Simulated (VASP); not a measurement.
# ScAs: input slips in a relaxation and what they do, part 2 of 2

Some relaxations of ScAs get a fault in the input on purpose. Which of them show, and how? The starting structure is a measured crystal structure from the Crystallography Open Database. The first relaxation on each setting starts from this cell expanded by 3 % in volume.

VASP 6.6.1.

Results so far: reference 19.85 Å³ an atom; a smearing far too wide 20.86 Å³ an atom.

### Step 4. Relaxation with too few ionic steps (continued)

Level of this step: PBEsol; plane waves and PAW (As, Sc_sv) (VASP).

Parts of OUTCAR (step 4):

```text
  Total        0.7763458      0.7763458      0.7763458      0.0000000      0.0000000      0.0000000
  in kB       32.3665229     32.3665229     32.3665229      0.0000000      0.0000000      0.0000000
  external PRESSURE =      32.3665229 kB  Pullay stress =       0.0000000 kB

 POSITION                                       TOTAL-FORCE (eV/Angst)
 -----------------------------------------------------------------------------------
      2.67843      2.67843      2.67843         0.000000      0.000000     -0.000000
      2.67843     -0.00000      2.67843        -0.000000     -0.000000      0.000000
 -----------------------------------------------------------------------------------
    total drift:                                0.000000      0.000000      0.000000

  FREE ENERGIE OF THE ION-ELECTRON SYSTEM (eV)
  ---------------------------------------------------
  free  energy   TOTEN  =       -14.5231786921 eV

  energy  without entropy=      -14.5223817510  energy(sigma->0) =      -14.52278022

[... 1 part as in an earlier step ...]

[... 2 further parts left out ...]
[key lines of the parts left out:]
E-fermi :   5.3228
```

The relaxation used up its 2 ionic steps (NSW) before forces and stress met EDIFFG.

### Step 5. Relaxation with a leftover external pressure of 100 kbar

A slip made on purpose: a leftover external pressure of 100 kbar. Against step 2 the input has PSTRESS = 100 (also changed: NELM).

INCAR reads:

```
SYSTEM = ScAs
PREC = Accurate
ENCUT = 450
EDIFF = 1E-06
NELM = 60
ISMEAR = 0
SIGMA = 0.05
LREAL = .FALSE.
ALGO = Normal
GGA = PS
NBANDS = 14
LORBIT = 11
LWAVE = .FALSE.
LCHARG = .FALSE.
KPAR = 4
IBRION = 2
NSW = 50
ISIF = 3
EDIFFG = -0.006
PSTRESS = 100
```

POSCAR reads:

```
ScAs
1.0
    0.0000000000      2.7590512642      2.7590512642
    2.7590512642      0.0000000000      2.7590512642
    2.7590512642      2.7590512642      0.0000000000
As Sc
1 1
Direct
    0.5000000000      0.5000000000      0.5000000000
    0.0000000000      0.0000000000      0.0000000000
```

KPOINTS reads:

```
Automatic mesh
0
Gamma
10 10 10
0 0 0
```

PAW data sets: As and Sc_sv (PBE family, release 64).

On the command line:

```sh
> mpirun -np 4 vasp_std
```

What it wrote:

```text
[... set-up lines as in an earlier step ...]
 entering main loop
       N       E                     dE             d eps       ncg     rms          rms(c)
[... 14 cycles as in an earlier step ...]
   1 F= -.11879318E+02 E0= -.11878779E+02  d E =-.118793E+02
[... from here on, the cycles between the ionic steps are left out ...]
   2 F= -.11836397E+02 E0= -.11836002E+02  d E =0.429207E-01
   3 F= -.12171669E+02 E0= -.12171358E+02  d E =-.292352E+00
   4 F= -.12171895E+02 E0= -.12171585E+02  d E =-.292578E+00
   5 F= -.12171809E+02 E0= -.12171499E+02  d E =-.292491E+00
   6 F= -.12171806E+02 E0= -.12171495E+02  d E =0.219376E-05
   7 F= -.12171899E+02 E0= -.12171589E+02  d E =-.906864E-04
[...]
reached required accuracy - stopping structural energy minimisation
```

Wall time 30 s (4 MPI ranks of AMD EPYC 7R13 (Zen 3), shared host); peak memory 0.61 GiB; 1.9 min of CPU time.

From OUTCAR (step 5):

```text
  Total        2.2682257      2.2682257      2.2682257      0.0000000      0.0000000      0.0000000
  in kB      100.1546243    100.1546243    100.1546243      0.0000000      0.0000000      0.0000000
  external PRESSURE =       0.1546243 kB  Pullay stress =     100.0000000 kB

 POSITION                                       TOTAL-FORCE (eV/Angst)
 -----------------------------------------------------------------------------------
      2.62764      2.62764      2.62764         0.000000     -0.000000      0.000000
      0.00000      0.00000      0.00000        -0.000000      0.000000     -0.000000
 -----------------------------------------------------------------------------------
    total drift:                               -0.000000      0.000000      0.000000

  FREE ENERGIE OF THE ION-ELECTRON SYSTEM (eV)
  ---------------------------------------------------
  free  energy   TOTEN  =       -14.4366232196 eV

  energy  without entropy=      -14.4360022856  energy(sigma->0) =      -14.43631275

[... 2 parts as in an earlier step ...]

[... 2 further parts left out ...]
[key lines of the parts left out:]
E-fermi :   5.7714
```

With a leftover external pressure of 100 kbar the cell ends at 18.142 Å³ an atom, -8.61 % from the reference.

### Step 6. Relaxation with a functional's name that the tag doesn't take

A slip made on purpose: a functional's name that the tag doesn't take. Against step 2 the input has GGA = PBESOL (also changed: NELM).

INCAR: that of step 5 with these lines changed.

```diff
@@ -9,3 +9,3 @@
 ALGO = Normal
-GGA = PS
+GGA = PBESOL
 NBANDS = 14
@@ -19,2 +19 @@
 EDIFFG = -0.006
-PSTRESS = 100
```

POSCAR is that of step 5.

KPOINTS is that of step 5.

On the command line:

```sh
> mpirun -np 4 vasp_std
```

What it wrote:

```text
[banner, memory and clock lines left out]
running    4 mpi-ranks, on    1 nodes
[...]
|                                                                             |
|     EEEEEEE  RRRRRR   RRRRRR   OOOOOOO  RRRRRR      ###     ###     ###     |
|     E        R     R  R     R  O     O  R     R     ###     ###     ###     |
|     E        R     R  R     R  O     O  R     R     ###     ###     ###     |
|     EEEEE    RRRRRR   RRRRRR   O     O  RRRRRR       #       #       #      |
|     E        R   R    R   R    O     O  R   R                               |
|     E        R    R   R    R   O     O  R    R      ###     ###     ###     |
|     EEEEEEE  R     R  R     R  OOOOOOO  R     R     ###     ###     ###     |
|                                                                             |
|     Error: One of the selected functionals does not exist.                  |
|                                                                             |
|       ---->  I REFUSE TO CONTINUE WITH THIS SICK JOB ... BYE!!! <----       |
|                                                                             |

1
1
1
1
```

Wall time 3.8 s (4 MPI ranks).

VASP stopped with this message: “Error: One of the selected functionals does not exist”.

### Step 7. The runs compared

| run | ended | volume (Å³/atom) | change (%) | pressure left (GPa) | core minutes |
| --- | --- | --- | --- | --- | --- |
| reference | converged | 19.851 | - | 0.02 | 1.95 |
| a smearing far too wide | converged | 20.859 | 5.08 | 0.0 | 0.88 |
| too few ionic steps | not converged | - | - | - | 0.84 |
| a leftover external pressure of 100 kbar | converged | 18.142 | -8.61 | 10.02 | 2.0 |
| a functional's name that the tag doesn't take | stopped by VASP | - | - | - | 0.253 |

Core minutes are wall time times ranks, summed over the relaxations behind a row (those for a bulk modulus apart), on shared hosts.

### Step 8. What came out

- volume of the reference: 19.85 Å³/atom
- volume against the reference, a smearing far too wide: +5.08 %
- volume against the reference, a leftover external pressure of 100 kbar: -8.61 %
- run with too few ionic steps: not converged
- run with a functional's name that the tag doesn't take: stopped by VASP

In words: VASP stopped by itself in the run with a functional's name that the tag doesn't take. The run with too few ionic steps didn't converge. Finished, but with signs in the output that stand out against the reference: a smearing far too wide, with the volume changed by +5.1 % (signs: -0.4 GPa at the first ionic step (of the first relaxations, not shown; reference: -4.6 GPa) and a large entropy term in the energy); a leftover external pressure of 100 kbar, with the volume changed by -8.6 % (signs: the Pulay stress that OUTCAR prints, which here is the typed pressure). The reference was restarted once and the runs with a slip weren't, so their cells may not have settled fully. Further runs on this material are not shown.

[Lines on the potential files, build, host, timing and source positions are cut from VASP's logs without a mark.]

[Logs are printed without paths, hosts, clocks, repeated set-up lines and the standing remarks that a program may print on its own settings, such as how far it seeks lower states.]

[Hosts, paths, dates, database ids (printed as entryN), source tags and the programs' standing remarks are cut or masked in the printed files.]
